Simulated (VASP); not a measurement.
# LuTl3 (P1) in VASP: a series of runs

Runs on LuTl3. Level: r2SCAN. Tasks: single point.

Everything below comes from runs of VASP 6.6.1. Logs are shortened: lines on timing, memory, paths and dates and some standing lists are left out, and cuts for length are marked.

## 1. The cell of the first run

The typed cell holds 4 atoms: a = 4.644 Å, b = 4.474 Å, c = 4.652 Å, α = 89.53°, β = 88.81°, γ = 89.86°.

## 2. Single point, r2SCAN

Input file POSCAR:

```
LuTl3
1.0
    4.6432500000      0.0055200000      0.0483600000
    0.0055200000      4.4738100000      0.0188300000
    0.0483600000      0.0188300000      4.6512300000
Lu Tl
1 3
Direct
    0.0078200000      0.9957900000      0.9897800000
    0.0082247685      0.5096780452      0.5074195236
    0.4989800000      0.9968400000      0.5132400000
    0.4985100000      0.4842200000      0.9845300000
```

Input file INCAR.step1:

```
SYSTEM = LuTl3
ALGO = Normal
EDIFF = 1E-4
ENCUT = 520
GGA = PE
ISMEAR = -1
LASPH = .True.
LCHARG = .False.
LREAL = .False.
LWAVE = .True.
NBANDS = 40
NELM = 100
PREC = Accurate
SIGMA = 0.15
```

Input file INCAR.step2:

```
SYSTEM = LuTl3
ALGO = Normal
EDIFF = 1E-6
ENCUT = 520
ISIF = 2
ISMEAR = -1
ISTART = 1
LASPH = .True.
LCHARG = .False.
LMIXTAU = .True.
LREAL = .False.
LWAVE = .False.
METAGGA = R2SCAN
NBANDS = 40
NELM = 100
PREC = Accurate
SIGMA = 0.15
```

Input file KPOINTS:

```
k-points
0
Gamma
  4 4 4
  0 0 0
```

Potentials or basis: VASP PAW PBE potentials, release 64 (Lu, Tl_d).

On the command line:

```console
$ cat potpaw_PBE.64/Lu/POTCAR potpaw_PBE.64/Tl_d/POTCAR > POTCAR
$ cp INCAR.step1 INCAR
$ mpirun -np 1 vasp_std > vasp.out
$ cp INCAR.step2 INCAR
$ mpirun -np 1 vasp_std > vasp.out
```

OUTCAR:

```text
SYSTEM = LuTl3
   EDIFF = 1E-6
   ENCUT = 520
   ISIF = 2
   ISMEAR = -1
   ISTART = 1
   LASPH = .True.
   LREAL = .False.
   METAGGA = R2SCAN
   NELM = 100
   PREC = Accurate

 ion  position               nearest neighbor table
   1  0.008  0.996  0.990-   2 3.14   3 3.15   4 3.16   2 3.20   4 3.22   4 3.23   2 3.23   3 3.27
                             4 3.30   2 3.34   3 3.36   3 3.37
   2  0.008  0.510  0.507-   1 3.14   3 3.16   1 3.20   3 3.21   4 3.21   4 3.21   3 3.23   1 3.23
                             3 3.30   4 3.30   1 3.34   4 3.43
   3  0.499  0.997  0.513-   4 3.10   1 3.15   2 3.16   4 3.16   2 3.21   2 3.23   1 3.27   4 3.27
                             2 3.30   1 3.36   1 3.37   4 3.38
   4  0.499  0.484  0.985-   3 3.10   3 3.16   1 3.16   2 3.21   2 3.21   1 3.22   1 3.23   3 3.27
                             1 3.30   2 3.30   3 3.38   2 3.43

  LATTYP: Found a triclinic cell.
 ALAT       =     4.6435051117
 B/A-ratio  =     1.4006261172
 C/A-ratio  =     1.7183438167
 COS(alpha) =     0.0008933569
 COS(beta)  =     0.5927070115
 COS(gamma) =     0.6990797337

  Lattice vectors:

 A1 = (  -4.6432500000,  -0.0055200000,  -0.0483600000)
 A2 = (  -4.5948900000,   0.0133100000,   4.6028700000)
 A3 = (  -4.6860900000,   4.4494600000,  -4.6807600000)

Analysis of symmetry for initial positions (statically):
=====================================================================
 Subroutine PRICEL returns:
 Original cell was already a primitive cell.

 Routine SETGRP: Setting up the symmetry group for a
 triclinic supercell.

 Subroutine GETGRP returns: Found  1 space group operations
 (whereof  1 operations were pure point group operations)
 out of a pool of  2 trial point group operations.

The static configuration has the point symmetry C_1 .

Analysis of symmetry for dynamics (positions and initial velocities):
=====================================================================
 Subroutine PRICEL returns:
 Original cell was already a primitive cell.

 Routine SETGRP: Setting up the symmetry group for a
 triclinic supercell.

 Subroutine GETGRP returns: Found  1 space group operations
 (whereof  1 operations were pure point group operations)
 out of a pool of  2 trial point group operations.

The dynamic configuration has the point symmetry C_1 .

 Subroutine INISYM returns: Found  1 space group operations
 (whereof  1 operations are pure point group operations),
 and found     1 'primitive' translations

----------------------------------------------------------------------------------------

                                     Primitive cell

  volume of cell :      96.6078

  direct lattice vectors                    reciprocal lattice vectors
     4.643250000  0.005520000  0.048360000     0.215390010 -0.000256337 -0.002238426
     0.005520000  4.473810000  0.018830000    -0.000256337  0.223527241 -0.000902261
     0.048360000  0.018830000  4.651230000    -0.002238426 -0.000902261  0.215023819

  length of vectors
     4.643505112  4.473853032  4.651519512     0.215401794  0.223529209  0.215037363

  position of ions in fractional coordinates (direct lattice)
     0.007820000  0.995790000  0.989780000
     0.008224768  0.509678045  0.507419524
     0.498980000  0.996840000  0.513240000
     0.498510000  0.484220000  0.984530000

  ion indices of the primitive-cell ions
   primitive index   ion index
                 1           1
                 2           2
                 3           3
                 4           4

----------------------------------------------------------------------------------------

 KPOINTS: k-points

Automatic generation of k-mesh.
 Grid dimensions read from file:
 generate k-points for:    4    4    4

 Generating k-lattice:

  Cartesian coordinates                     Fractional coordinates (reciprocal lattice)
     0.053847503 -0.000064084 -0.000559606     0.250000000 -0.000000000 -0.000000000
    -0.000064084  0.055881810 -0.000225565     0.000000000  0.250000000  0.000000000
    -0.000559606 -0.000225565  0.053755955     0.000000000  0.000000000  0.250000000

  Length of vectors
     0.053850448  0.055882302  0.053759341

  Shift w.r.t. Gamma in fractional coordinates (k-lattice)
     0.000000000  0.000000000  0.000000000

 Subroutine IBZKPT returns following result:
 ===========================================

 Found     36 irreducible k-points:

 Following reciprocal coordinates:
            Coordinates               Weight
  0.000000  0.000000  0.000000      1.000000
  0.250000  0.000000  0.000000      2.000000
  0.500000  0.000000  0.000000      1.000000
  0.000000  0.250000  0.000000      2.000000
  0.250000  0.250000  0.000000      2.000000
  0.500000  0.250000  0.000000      2.000000
[... 16 lines left out ...]
  0.000000 -0.250000  0.250000      2.000000
  0.250000 -0.250000  0.250000      2.000000
 [... further k-points ...]
   k-points           NKPTS =     36   k-points in BZ     NKDIM =     36   number of bands    NBANDS=     40
   number of dos      NEDOS =    301   number of ions     NIONS =      4
   total plane-waves  NPLWV =  46656
   dimension x,y,z NGX =    36 NGY =   36 NGZ =   36
   dimension x,y,z NGXF=    72 NGYF=   72 NGZF=   72
   ions per type =               1   3
   NGX,Y,Z   is equivalent  to a cutoff of  12.89, 13.38, 12.87 a.u.
   NGXF,Y,Z  is equivalent  to a cutoff of  25.78, 26.75, 25.73 a.u.
 SYSTEM =  LuTl3
   PREC   = accura    normal or accurate (medium, high low for compatibility)
   ISTART =      1    job   : 0-new  1-cont  2-samecut
   ICHARG =      0    charge: 1-file 2-atom 10-const
   ISPIN  =      1    spin polarized calculation?
   LNONCOLLINEAR =      F non collinear calculations
   LSORBIT =      F    spin-orbit coupling
   LASPH  =      T    aspherical Exc in radial PAW
   ENCUT  =  520.0 eV  38.22 Ry    6.18 a.u.   8.63  8.32  8.65*2*pi/ulx,y,z
   NELM   =    100;   NELMIN=  2; NELMDL=  0     # of ELM steps
   EDIFF  = 0.1E-05   stopping-criterion for ELM
   LREAL  =      F    real-space projection
   EDIFFG = 0.1E-04   stopping-criterion for IOM
   NSW    =      0    number of steps for IOM
   IBRION =     -1    ionic relax: 0-MD 1-quasi-New 2-CG
   NFREE  =      0    steps in history (QN), initial steepest desc. (CG)
   ISIF   =      2    stress and relaxation
   ISYM   =      2    0-nonsym 1-usesym 2-fastsym
   POTIM  = 0.5000    time-step for ionic-motion
   TEBEG  =    0.0;   TEEND  =   0.0 temperature during run
   PSTRESS=    0.0 pullay stress
   NELECT =      64.0000    total number of electrons
   NUPDOWN=      -1.0000    fix difference up-down
   EMIN   =  10.00;   EMAX   =-10.00  energy-range for DOS
   EFERMI =   0.00;   METHOD = LEGACY
   ISMEAR =    -1;   SIGMA  =   0.15  broadening in eV -4-tet -1-fermi 0-gaus
   EFERMI_NEDOS =   21; number of points for ismear=-14 and -15
   IALGO  =     38    algorithm
   IMIX   =      4    mixing-type and parameters
     AMIX     =   0.40;   BMIX     =  1.00
     AMIX_MAG =   1.60;   BMIX_MAG =  1.00
  volume/ion in A,a.u.               =      24.15       162.99
  Fermi-wavevector in a.u.,A,eV,Ry     =   1.427132  2.696888 27.711049  2.036705
  Thomas-Fermi vector in A             =   2.547334
   LORBIT       =      0    0 simple, 1 ext, 2 COOP (PROOUT), +10 PAW based schemes
   METAGGA = R2SCAN    functional components
   LHFCALC =     F    Hartree Fock is set to
   AEXX    =    0.0000 exact exchange contribution
   IVDW    =     0    specifies the selected vdW correction
   LEPSILON=     F    determine dielectric tensor
   LRPA    =     F    only Hartree local field effects (RPA)
 non-spin polarized calculation
  energy-cutoff  :      520.00
  volume of cell :       96.61
 maximum number of plane-waves:      2620
 NGX is ok and might be reduce to    36
   NGX = 17   NGY = 17   NGZ = 17

 number of electron      63.9999997 magnetization

 Free energy of the ion-electron system (eV)
  ---------------------------------------------------
  ext. energy  EPLUGINS =         0.00000000
  ---------------------------------------------------
  free energy    TOTEN  =      -198.29341085 eV

  energy without entropy =     -198.19236930  energy(sigma->0) =     -198.24289008

 E-fermi :   7.4026     XC(G=0): -12.1263

 val. band max:        7.2986044695   @ k =   0.5000   0.0000   0.5000
 cond. band min:       7.4352084647   @ k =   0.2500   0.5000   0.2500
 fundamental gap:      0.1366039952
 Fermi energy:         7.4026387673

 k-point     1 :       0.0000    0.0000    0.0000
  band No.  band energies     occupation
      1     -51.4363      2.00000
      2     -21.4699      2.00000
      3     -21.4575      2.00000
      4     -21.4319      2.00000
      5      -5.6204      2.00000
      6      -5.6017      2.00000
[... 32 lines left out ...]
     39      11.4174      0.00000
     40      11.7733      0.00000

 k-point     2 :       0.2500    0.0000    0.0000
  band No.  band energies     occupation
      1     -51.4362      2.00000
      2     -21.4747      2.00000
      3     -21.4614      2.00000
      4     -21.4324      2.00000
      5      -5.5650      2.00000
      6      -5.4998      2.00000
[... 32 lines left out ...]
     39      12.3822      0.00000
     40      12.5824      0.00000

 k-point     3 :       0.5000    0.0000    0.0000
  band No.  band energies     occupation
      1     -51.4361      2.00000
      2     -21.4814      2.00000
      3     -21.4633      2.00000
      4     -21.4330      2.00000
      5      -5.5251      2.00000
      6      -5.3312      2.00000
[... 32 lines left out ...]
     39      11.8348      0.00000
     40      11.9429      0.00000

 k-point     4 :       0.0000    0.2500    0.0000
  band No.  band energies     occupation
      1     -51.4362      2.00000
      2     -21.4704      2.00000
      3     -21.4579      2.00000
      4     -21.4435      2.00000
      5      -5.4978      2.00000
      6      -5.4746      2.00000
[... 32 lines left out ...]
     39      12.7333      0.00000
     40      12.8278      0.00000
[... 772 lines left out ...]
     39      12.5825      0.00000
     40      13.0646      0.00000

 k-point    23 :       0.0000   -0.2500    0.2500
  band No.  band energies     occupation
      1     -51.4361      2.00000
      2     -21.4749      2.00000
      3     -21.4603      2.00000
      4     -21.4434      2.00000
      5      -5.4573      2.00000
      6      -5.4340      2.00000
[... 32 lines left out ...]
     39      12.6294      0.00000
     40      12.9522      0.00000

 k-point    24 :       0.2500   -0.2500    0.2500
  band No.  band energies     occupation
      1     -51.4360      2.00000
      2     -21.4770      2.00000
      3     -21.4633      2.00000
      4     -21.4428      2.00000
      5      -5.4958      2.00000
      6      -5.3664      2.00000
[... 32 lines left out ...]
     39      13.5007      0.00000
     40      13.5754      0.00000

 [... further k-points ...]

------------------------ aborting loop because EDIFF is reached ----------------------------------------

  FORCE on cell =-STRESS in cart. coord.  units (eV):
  Direction    XX          YY          ZZ          XY          YZ          ZX
  --------------------------------------------------------------------------------------
  -------------------------------------------------------------------------------------
  Total        2.6220009      3.7337928      2.5938275      0.0133977     -0.0157120     -0.1587820
  in kB       43.4841544     61.9224891     43.0169167      0.2221924     -0.2605730     -2.6332954
  external PRESSURE =      49.4745200 kB  Pullay stress =       0.0000000 kB

 VOLUME and BASIS-vectors are now :
 -----------------------------------------------------------------------------
  energy-cutoff  :      520.00
  volume of cell :       96.61
      direct lattice vectors                 reciprocal lattice vectors
     4.643250000  0.005520000  0.048360000     0.215390010 -0.000256337 -0.002238426
     0.005520000  4.473810000  0.018830000    -0.000256337  0.223527241 -0.000902261
     0.048360000  0.018830000  4.651230000    -0.002238426 -0.000902261  0.215023819

 POSITION                                       TOTAL-FORCE (eV/Angst)
 -----------------------------------------------------------------------------------
      0.08967      4.47366      4.62282        -0.259256      0.034482      0.545376
      0.06554      2.28980      2.37012        -0.182640     -0.230756     -0.477382
      2.34721      4.47209      2.43010         0.239889      0.004870     -0.595884
      2.36499      2.18760      4.61250         0.202008      0.191404      0.527890
 -----------------------------------------------------------------------------------
    total drift:                                0.000430      0.021593      0.018103

  FREE ENERGIE OF THE ION-ELECTRON SYSTEM (eV)
  ---------------------------------------------------
  free  energy   TOTEN  =      -198.2934108548 eV

  energy  without entropy=     -198.1923692970  energy(sigma->0) =     -198.24289008
```

It took 3.2 min on 1 thread of Intel Xeon 6975P-C (Granite Rapids), shared host; peak memory 0.3 GiB.

Results:

| Quantity | Value |
| --- | --- |
| Free energy | -198.2934 eV |
| Pressure | 4.9 GPa |
| Largest force | 0.642 eV/Å |
| Band gap on the k mesh | zero (bands 32 and 33 overlap by 3.33 eV) |

Forces on the atoms (eV/Å):
```
Lu  -0.259  0.034  0.545
Tl  -0.183 -0.231 -0.477
Tl   0.240  0.005 -0.596
Tl   0.202  0.191  0.528
```

Caveat: the cell stands under pressure; the PAW data sets were made with another functional, which shifts forces and pressure a little; spin-orbit coupling is left out, which moves the levels of the heavy elements.

## 3. Single point, r2SCAN

This run uses another cell than the first one, of 24.27 Å³/atom.

Input file POSCAR:

```
LuTl3
1.0
    4.6509758878      0.0055291847      0.0484404660
    0.0055291847      4.4812539572      0.0188613312
    0.0484404660      0.0188613312      4.6589691657
Lu Tl
1 3
Direct
    0.0078200000      0.9957900000      0.9897800000
    0.0081800000      0.5096600000      0.5117200000
    0.4989800000      0.9968400000      0.5132400000
    0.4985100000      0.4842200000      0.9845300000
```

Input file INCAR.step1:

```
PREC     = Accurate       # precision mode
ENCUT    = 520            # plane-wave cutoff, eV
ISMEAR   = -1             # smearing method
SIGMA    = 0.15           # smearing width, eV
LREAL    = False          # projectors in reciprocal space
LASPH    = True           # aspherical terms in the spheres
NELM     = 60             # most SCF steps
NBANDS   = 40             # bands
GGA      = PE             # functional
ALGO     = Normal         # electronic algorithm
EDIFF    = 1E-4           # SCF threshold, eV
LWAVE    = True           # write WAVECAR
LCHARG   = False          # write CHGCAR
```

Input file INCAR.step2:

```
PREC     = Accurate       # precision mode
ENCUT    = 520            # plane-wave cutoff, eV
EDIFF    = 1E-7           # SCF threshold, eV
ISMEAR   = -1             # smearing method
SIGMA    = 0.15           # smearing width, eV
LREAL    = False          # projectors in reciprocal space
LASPH    = True           # aspherical terms in the spheres
NELM     = 60             # most SCF steps
ALGO     = Normal         # electronic algorithm
ISIF     = 2              # what is computed and relaxed
LWAVE    = False          # write WAVECAR
LCHARG   = False          # write CHGCAR
METAGGA  = R2SCAN         # meta-GGA
LMIXTAU  = True         
NBANDS   = 40             # bands
ISTART   = 1
```

Input file KPOINTS:

```
Automatic mesh
0
Gamma
  4 4 4
```

Potentials or basis: VASP PAW PBE potentials, release 64 (Lu, Tl_d).

On the command line:

```console
$ cat potpaw_PBE.64/Lu/POTCAR potpaw_PBE.64/Tl_d/POTCAR > POTCAR
$ cp INCAR.step1 INCAR
$ mpirun -np 1 vasp_std > vasp.out
$ cp INCAR.step2 INCAR
$ mpirun -np 1 vasp_std > vasp.out
```

Wall time 3.7 min (1 thread of Intel Xeon 6975P-C (Granite Rapids), shared host); peak memory 0.29 GiB.

The run converged. Its results:

- Free energy: -198.2980 eV
- Pressure: 4.6 GPa
- Largest force: 0.645 eV/Å
- Band gap on the k mesh: zero (bands 32 and 33 overlap by 3.30 eV)

Forces in eV/Å, atoms in the order of the input:
```
Lu  -0.251  0.037  0.593
Tl  -0.178 -0.228 -0.554
Tl   0.236  0.004 -0.599
Tl   0.194  0.186  0.560
```

Stress tensor (GPa, compression positive):
```
 4.03  0.02 -0.25
 0.02  5.86  0.00
-0.25  0.00  3.98
```

Levels at points of the mesh, in eV from the Fermi level:
| k point | band 29 | band 30 | band 31 | band 32 | band 33 | band 34 | band 35 | band 36 |
| --- | --- | --- | --- | --- | --- | --- | --- | --- |
| (0.00, 0.00, 0.00) | -3.88 | -2.09 | -2.02 | -1.61 | 2.47 | 2.61 | 2.65 | 2.91 |
| (0.50, 0.00, 0.00) | -3.28 | -1.57 | -1.27 | -0.84 | 0.78 | 1.46 | 1.84 | 2.67 |
| (0.00, 0.50, 0.00) | -3.50 | -1.58 | -1.48 | -0.96 | 0.87 | 1.51 | 1.64 | 2.51 |
| (0.50, 0.50, 0.00) | -6.03 | -4.42 | -0.43 | -0.24 | 1.00 | 2.17 | 2.28 | 2.44 |
| (0.00, 0.00, 0.50) | -3.29 | -1.61 | -1.28 | -0.79 | 0.79 | 1.45 | 1.88 | 2.61 |
| (0.50, 0.00, 0.50) | -6.03 | -4.45 | -0.19 | -0.10 | 1.65 | 2.18 | 2.47 | 2.75 |
| (0.00, 0.50, 0.50) | -6.03 | -4.40 | -0.46 | -0.24 | 1.04 | 2.12 | 2.31 | 2.51 |
| (0.50, 0.50, 0.50) | -6.05 | -3.78 | -3.09 | -2.95 | -2.89 | 1.45 | 3.22 | 3.42 |

Caveat: the cell stands under pressure; the PAW data sets were made with another functional, which shifts forces and pressure a little; spin-orbit coupling is left out, which moves the levels of the heavy elements.
